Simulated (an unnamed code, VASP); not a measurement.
# CdS (Greenockite) in two plane-wave programs, part 2 of 2

Wanted: the spread between two codes on one cell, functional and k mesh. The cell is taken from a series of runs on this material, whose earlier steps may have relaxed, scaled, displaced or heated it; both programs get it as it stands.

VASP 6.6.1 and the unnamed code.

So far: The structure; the unnamed code: single point, HSE06, spin-orbit coupling.

## (3) VASP: single point, HSE06, spin-orbit coupling

Level of this step: HSE06, spin-orbit coupling; plane waves and PAW (Cd, S) (VASP).

The same cell, functional and mesh now go to VASP, with its own data sets.

Lines of VASP's logs that name or quote its potential files are left out.

The run reads the wave functions of an earlier VASP run, which isn't shown here.

The input, INCAR:

```
SYSTEM = CdS
PREC = Accurate
ENCUT = 400
EDIFF = 1E-06
NELM = 100
ISMEAR = 0
SIGMA = 0.01
LREAL = .FALSE.
ALGO = Normal
LHFCALC = .TRUE.
AEXX = 0.25
GGA = PE
HFSCREEN = 0.208
LASPH = .TRUE.
LNONCOLLINEAR = .TRUE.
MAGMOM = 0 0 0 0 0 0 0 0 0 0 0 0
NBANDS = 48
GGA_COMPAT = .FALSE.
LSORBIT = .TRUE.
PRECFOCK = Fast
LORBIT = 11
LWAVE = .FALSE.
LCHARG = .FALSE.
KPAR = 8
NCORE = 2
ISIF = 2
```

The input, POSCAR:

```
CdS
1.0
    4.1370000000      0.0000000000      0.0000000000
   -2.0685000000      3.5827470955      0.0000000000
    0.0000000000      0.0000000000      6.7144000000
Cd S
2 2
Direct
    0.6666666667      0.3333333333      0.0000000000
    0.3333333333      0.6666666667      0.5000000000
    0.6666666667      0.3333333333      0.3750000000
    0.3333333333      0.6666666667      0.8750000000
```

The input, KPOINTS:

```
Automatic mesh
0
Gamma
6 6 2
0 0 0
```

PAW data sets: Cd and S (PBE family, release 64).

On the command line:

```console
> mpirun -np 16 vasp_ncl
```

Numbers of over 12 decimals in the logs are rounded to 6 here.

What it wrote:

```text
[banner, memory and clock lines left out]
running   16 mpi-ranks, on    1 nodes
 distrk:  each k-point on    2 cores,    8 groups
 distr:  one band on    2 cores,    1 groups

 POSCAR found type information on POSCAR CdS
 POSCAR found :  2 types and       4 ions
 LDA part: xc-table for (Slater+PW92), standard interpolation
 found WAVECAR, reading the header
 POSCAR, INCAR and KPOINTS ok, starting setup
 FFT: planning ... GRIDC
 FFT: planning ... GRID_SOFT
 FFT: planning ... GRID
 reading WAVECAR
 the WAVECAR file was read successfully
 initial charge from wavefunction
 entering main loop
       N       E                     dE             d eps       ncg     rms          rms(c)
DAV:   1    -0.152780803645E+02   -0.15278E+02   -0.78017E-01  1344   0.753E+00    0.244E+00
DAV:   2    -0.152850987819E+02   -0.70184E-02   -0.94740E-02  1456   0.342E+00    0.137E+00
DAV:   3    -0.152833564801E+02    0.17423E-02   -0.78624E-03  1560   0.916E-01    0.874E-01
DAV:   4    -0.152830445035E+02    0.31198E-03   -0.79691E-04  1544   0.239E-01    0.531E-01
DAV:   5    -0.152829648932E+02    0.79610E-04   -0.11105E-04  1504   0.691E-02    0.318E-01
DAV:   6    -0.152829389219E+02    0.25971E-04   -0.16892E-05  1504   0.296E-02    0.186E-01
DAV:   7    -0.152829282311E+02    0.10691E-04   -0.36856E-06  1344   0.149E-02    0.107E-01
DAV:   8    -0.152829243808E+02    0.38502E-05   -0.18429E-06  1264   0.992E-03    0.623E-02
DAV:   9    -0.152829229584E+02    0.14225E-05   -0.69670E-07  1024   0.606E-03    0.367E-02
DAV:  10    -0.152829224168E+02    0.54157E-06   -0.31637E-07   976   0.418E-03
   1 F= -.15282922E+02 E0= -.15282922E+02  d E =-.381862E-25  mag=     0.0000    -0.0000     0.0000
```

From OUTCAR (step 3):

```text
ion  position               nearest neighbor table
   1  0.667  0.333  0.000-   3 2.52   4 2.53   4 2.53   4 2.53
   2  0.333  0.667  0.500-   4 2.52   3 2.53   3 2.53   3 2.53
   3  0.667  0.333  0.375-   1 2.52   2 2.53   2 2.53   2 2.53
   4  0.333  0.667  0.875-   2 2.52   1 2.53   1 2.53   1 2.53

  LATTYP: Found a hexagonal cell.
 ALAT       =     4.1370000000
 C/A-ratio  =     1.6230118443

 Subroutine GETGRP returns: Found 12 space group operations
 (whereof  6 operations were pure point group operations)

The static configuration has the point symmetry C_3v.
 The point group associated with its full space group is C_6v.

 Found     14 irreducible k-points:

   k-points           NKPTS =     14   k-points in BZ     NKDIM =     72   number of bands    NBANDS=     48

   dimension x,y,z NGX =    28 NGY =   28 NGZ =   48
   dimension x,y,z NGXF=    56 NGYF=   56 NGZF=   96

   ENCUT  =  400.0 eV  29.40 Ry    5.42 a.u.   6.75  6.75 10.95*2*pi/ulx,y,z

   NELECT =      36.0000    total number of electrons

 k-points in reciprocal lattice and weights: Automatic mesh
   0.00000000  0.00000000  0.00000000       0.014
   0.16666667  0.00000000  0.00000000       0.083
   0.33333333  0.00000000  0.00000000       0.083
   0.50000000  0.00000000  0.00000000       0.042
   0.16666667  0.16666667  0.00000000       0.083
   0.33333333  0.16666667  0.00000000       0.167
   0.33333333  0.33333333  0.00000000       0.028
   0.00000000  0.00000000  0.50000000       0.014
   0.16666667  0.00000000  0.50000000       0.083
[...]
0.33333333  0.16666667  0.50000000       0.167
   0.33333333  0.33333333  0.50000000       0.028

  exchange ACFDT corr.  =         0.00000000  see jH, gK, PRB 81, 115126

 average (electrostatic) potential at core
       1 -32.8422       2 -32.8422       3 -85.5705       4 -85.5705

 E-fermi :   0.7276

 k-point     1 :       0.0000    0.0000    0.0000
  band No.  band energies     occupation
    ...
     32       0.5715      1.00000
     33       0.6374      1.00000
     34       0.6374      1.00000
     35       0.6575      1.00000
     36       0.6575      1.00000
     37       2.8831      0.00000
     38       2.8831      0.00000
     39       4.5231      0.00000
     40       4.5231      0.00000
     41       8.0634      0.00000
    ...

 k-point     2 :       0.1667    0.0000    0.0000
  band No.  band energies     occupation
    ...
     32      -0.5252      1.00000
     33       0.3499      1.00000
     34       0.3816      1.00000
     35       0.4338      1.00000
     36       0.4554      1.00000
     37       3.9979      0.00000
     38       4.0096      0.00000
     39       5.4189      0.00000
     40       5.4288      0.00000
     41       7.4876      0.00000
    ...

 k-point     3 :       0.3333    0.0000    0.0000
  band No.  band energies     occupation
    ...
     32      -1.1140      1.00000
     33      -0.2735      1.00000
     34      -0.2238      1.00000
     35       0.0305      1.00000
     36       0.0471      1.00000
     37       5.1799      0.00000
     38       5.2039      0.00000
     39       5.7157      0.00000
     40       5.7192      0.00000
     41       7.0758      0.00000
    ...

  Total        0.7026684      0.7026684      1.0840583      0.0000000      0.0000000      0.0000000
  in kB       11.3123307     11.3123307     17.4523678      0.0000000      0.0000000      0.0000000
  external PRESSURE =      13.3590097 kB  Pullay stress =       0.0000000 kB

  energy-cutoff  :      400.00
  volume of cell :       99.52
      direct lattice vectors                 reciprocal lattice vectors
     4.137000000  0.000000000  0.000000000     0.241721054  0.139557716  0.000000000
    -2.068500000  3.582747095  0.000000000     0.000000000  0.279115431  0.000000000
     0.000000000  0.000000000  6.714400000     0.000000000  0.000000000  0.148933635

 POSITION                                       TOTAL-FORCE (eV/Angst)
 -----------------------------------------------------------------------------------
      2.06850      1.19425      0.00000         0.000000      0.000000     -0.075492
     -0.00000      2.38850      3.35720         0.000000     -0.000000     -0.075492
      2.06850      1.19425      2.51790        -0.000000      0.000000      0.075492
     -0.00000      2.38850      5.87510         0.000000      0.000000      0.075492
 -----------------------------------------------------------------------------------
    total drift:                               -0.000000      0.000000     -0.000180

  FREE ENERGIE OF THE ION-ELECTRON SYSTEM (eV)
  ---------------------------------------------------
  free  energy   TOTEN  =       -15.2829224168 eV

  energy  without entropy=      -15.2829224168  energy(sigma->0) =      -15.28292242

 Spin-Orbit-Coupling matrix elements
 Ion:    1  E_soc:     -0.0540949
 Ion:    2  E_soc:     -0.0540949
 Ion:    3  E_soc:     -0.0020105
 Ion:    4  E_soc:     -0.0020105

 total charge
# of ion       s       p       d       tot
------------------------------------------
    1        0.399   0.323   9.604  10.326
    2        0.399   0.323   9.604  10.326
    3        1.313   2.432   0.000   3.745
    4        1.313   2.432   0.000   3.745
--------------------------------------------------
tot          3.423   5.509  19.208  28.140

 magnetization (x)
# of ion       s       p       d       tot
------------------------------------------
    1        0.000   0.000  -0.000  -0.000
    2       -0.000  -0.000   0.000  -0.000
    3        0.000   0.000   0.000   0.000
    4        0.000  -0.000   0.000  -0.000
--------------------------------------------------
tot          0.000  -0.000   0.000  -0.000

 magnetization (y)
# of ion       s       p       d       tot
------------------------------------------
    1        0.000   0.000   0.000   0.000
    2        0.000   0.000   0.000   0.000
    3        0.000   0.000   0.000   0.000
    4        0.000   0.000   0.000   0.000
--------------------------------------------------
tot          0.000   0.000   0.000   0.000

 magnetization (z)
# of ion       s       p       d       tot
------------------------------------------
    1        0.000   0.000   0.000   0.000
    2        0.000   0.000   0.000   0.000
    3        0.000   0.000   0.000   0.000
    4        0.000   0.000   0.000   0.000
--------------------------------------------------
tot          0.000   0.000   0.000   0.000

[... 3 further parts left out ...]
```

The k-mesh is coarse for exact exchange; levels may shift by about 0.1 eV on a finer one.

## (4) Comparison

Known differences besides the potentials themselves: spin-orbit coupling enters by fully relativistic files in the unnamed code and inside the spheres in VASP; exact exchange at q = 0 is treated differently, which shows on coarse meshes; VASP keeps PBE cores, the unnamed code makes them for the functional; fixed occupations in the unnamed code, narrow Gaussian smearing in VASP; the data sets hold 52 valence electrons in the unnamed code (on its fully relativistic PAW (standard-fr) files) and 36 in VASP; the cutoff is 420 eV in the unnamed code and 400 eV in VASP; VASP takes a coarser grid for exact exchange (PRECFOCK = Fast). Total energies have different zeros and are not compared.

Compared:

```tsv
quantity	unnamed code	VASP	difference
gap on the k mesh (eV)	2.222	2.226	-0.003
```

A gap on the mesh is an upper bound, since the band edges may lie between its points.

## (5) Outcome

* difference in gap on the k mesh (single point, HSE06, spin-orbit coupling): -0.0032 eV

**Reading.** The difference in gap on the k mesh is -0.0032 eV (single point, HSE06, spin-orbit coupling), within the 0.08 eV picked in this series as the mark of a large difference. The data sets hold unlike numbers of valence electrons (52 in the unnamed code and 36 in VASP), so part of the differences may come from the potentials. How closely two codes agree says nothing of how well the functional describes the real material.

[Lines on the potential files, build, host, timing and source positions are cut from VASP's logs without a mark.]

[Logs are printed without paths, hosts, clocks, repeated set-up lines and the standing remarks that a program may print on its own settings, such as how far it seeks lower states.]

[Hosts, paths, dates, database ids (printed as entryN), source tags and the programs' standing remarks are cut or masked in the printed files.]

[VASP runs that did not converge can be left out without a line of their own.]
